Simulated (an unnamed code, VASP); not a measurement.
# GeCN2 in VASP and in the unnamed code

```
CELL_PARAMETERS angstrom
1.79379 1.03565 4.92196
-1.79379 1.03565 4.92196
0.00000 -2.07129 4.92196
ATOMIC_POSITIONS crystal
Ge 0.00677 0.00677 0.00677
N 0.58390 0.58390 0.58390
N 0.41610 0.41610 0.41610
C 0.50000 0.50000 0.50000
```

The cell comes from a database or a generator and needn't be the stable form of this composition.

Alike in both runs: task single point; functional PBE; k mesh 10 × 10 × 10; occupations gaussian, width 0.02 eV; no spin polarisation.

```csv
,VASP,unnamed code
version,VASP 6.6.1,unnamed code
potentials or method,"VASP PAW PBE potentials, release 64 (Ge_d, N, C)","scalar-relativistic, plane waves, PAW"
plane-wave cutoff (eV),520,600
valence electrons in the cell,28,28
```

VASP gave:

```
pressure (GPa)                                  : 0.3
largest component of the traceless stress (GPa) : 0.33
rms of the force components (eV/Å)              : 0.533
```

Task: Estimate the unnamed code's values.

Result: Pressure (GPa): 0.2; largest component of the traceless stress (GPa): 0.19; rms of the force components (eV/Å): 0.532.

Atom by atom the forces differ by 0.039 eV/Å (rms over components). With one functional, cell and mesh, what is left measures potentials, basis and numerics. The unnamed code warned: «stress_scf_threshold_loose».

Caveats: the standard files for N, O and F lose accuracy on very short bonds; forces of over 1 eV/Å show positions far from the minimum, so gaps and moduli don't describe the material at rest. A k mesh can miss the band edges.

Cost of the runs:

|  | VASP | unnamed code |
| --- | --- | --- |
| wall time | not given | 9.4 s |
| run on | 1 core | 2 threads |
| processor | Intel Xeon 6975P-C (Granite Rapids) | Arm Neoverse V2 |
| launch command | `mpirun -np 1 vasp_std > vasp.out` | `dft run input.yaml --threads 2 --pin off --max-ram 6144MiB --backend cpu --events-out ev --progress --plain --runs-dir out` |

Each run was timed once on a host shared with other jobs, which can slow it. A run may also have computed things that aren't shown. The unnamed code was a development build.
